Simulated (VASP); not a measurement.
# CuSbTeSe: pressure against volume, fitted and tested on a withheld row

System: CuSbTeSe, 1 Te, 1 Sb, 1 Se and 1 Cu in the cell, space group P4/mmm. It takes the structure of a Materials Project entry for AgSbTeSe (space group 123 there), with some of its atoms replaced by other elements, volume scaled by an estimate. From the study “CuSbTeSe: structure and properties in VASP”.

Method: PW91, no spin polarisation; plane waves and PAW (Te, Sb, Se, Cu); invented cell; PW91, no spin polarisation; plane waves and PAW (Te, Sb, Se, Cu); invented cell (VASP 6.6.1). Settings shared by all rows: PAW release PBE 64, 6×6×4 k-mesh, ENCUT 400 eV, ISMEAR 0, SIGMA 0.05 eV. The other levels ran on the cell relaxed with PW91, and without spin-orbit coupling unless named. Spin-orbit coupling is left out, and with elements this heavy it would split and shift bands near the Fermi level. The k-sampling is coarse for a metal, so the Fermi level, pressures and the shape of the cell carry errors. Magnetism was not tested. All values are for a static lattice at zero temperature.

Each row is one run; the cell is scaled evenly and the fractional positions agree within 0.0002.

Results; the value marked ? is withheld:

```csv
volume (Å³/atom),pressure (GPa)
23.189,?
23.682,2.814
24.176,1.332
24.669,0.004
25.163,-1.110
25.656,-2.161
26.149,-3.093
```

Fit the rows given and predict the pressure at volume = 23.189 Å³/atom.

**Law.** The bulk modulus is B = −dP/d ln V, and it changes with volume, so the pressure is fitted as a parabola in u = ln(V/24.669). In symbols, P = c0 + c1 u + c2 u², with pressure in GPa.

**Fit.** Least squares on 6 rows gives c0 = 0.03226, c1 = -61.9092 and c2 = 145.65.

```
volume (Å³/atom)          u  computed      fit  computed − fit
          23.682  -0.040832     2.814   2.8030          0.0110
          24.176  -0.020187     1.332   1.3414         -0.0094
          24.669          0     0.004   0.0323         -0.0283
          25.163   0.019827    -1.110  -1.1380          0.0280
          25.656    0.03923    -2.161  -2.1723          0.0113
          26.149   0.058264    -3.093  -3.0804         -0.0126
```

At V = 24.669, where u = 0, the slope gives B = −dP/d ln V = 61.9 GPa. The fit crosses zero pressure at u = 5.2e-4, V = 24.68 Å³/atom.

Shape and fractional positions are held, so this modulus can lie above that of a cell free to relax.

**Prediction.** At volume = 23.189 Å³/atom, u = -0.061869, so the law predicts 4.4201 GPa. The computed value is 4.488 GPa, 0.0679 above the prediction (1.5 % of it). The row lies beyond the fitted rows, so this is an extrapolation. The miss is 3.7 times the rms residual of the fit, 0.0186.

Measured cost of this study's runs, whether or not they are used above (VASP, SCF, PW91, CuSbTeSe, 4 atoms, k-mesh 6×6×4, cutoff 400 eV): 7 runs, 22 to 27 s each, on 2 MPI ranks of Intel Xeon Platinum 8259CL at 2.50GHz (Skylake/Cascade Lake), shared host.

[Lines on the potential files, build, host, timing and source positions are cut from VASP's logs without a mark.]

[Logs are printed without paths, hosts, clocks, repeated set-up lines and the standing remarks that a program may print on its own settings, such as how far it seeks lower states.]

[Hosts, paths, dates, database ids (printed as entryN), source tags and the programs' standing remarks are cut or masked in the printed files.]

[A measured line is paired with the nearest computed mode of its activity, which favours agreement.]

[In band tables of VASP the shares of atoms and orbitals are scaled to a sum of 1 inside the atoms' spheres.]
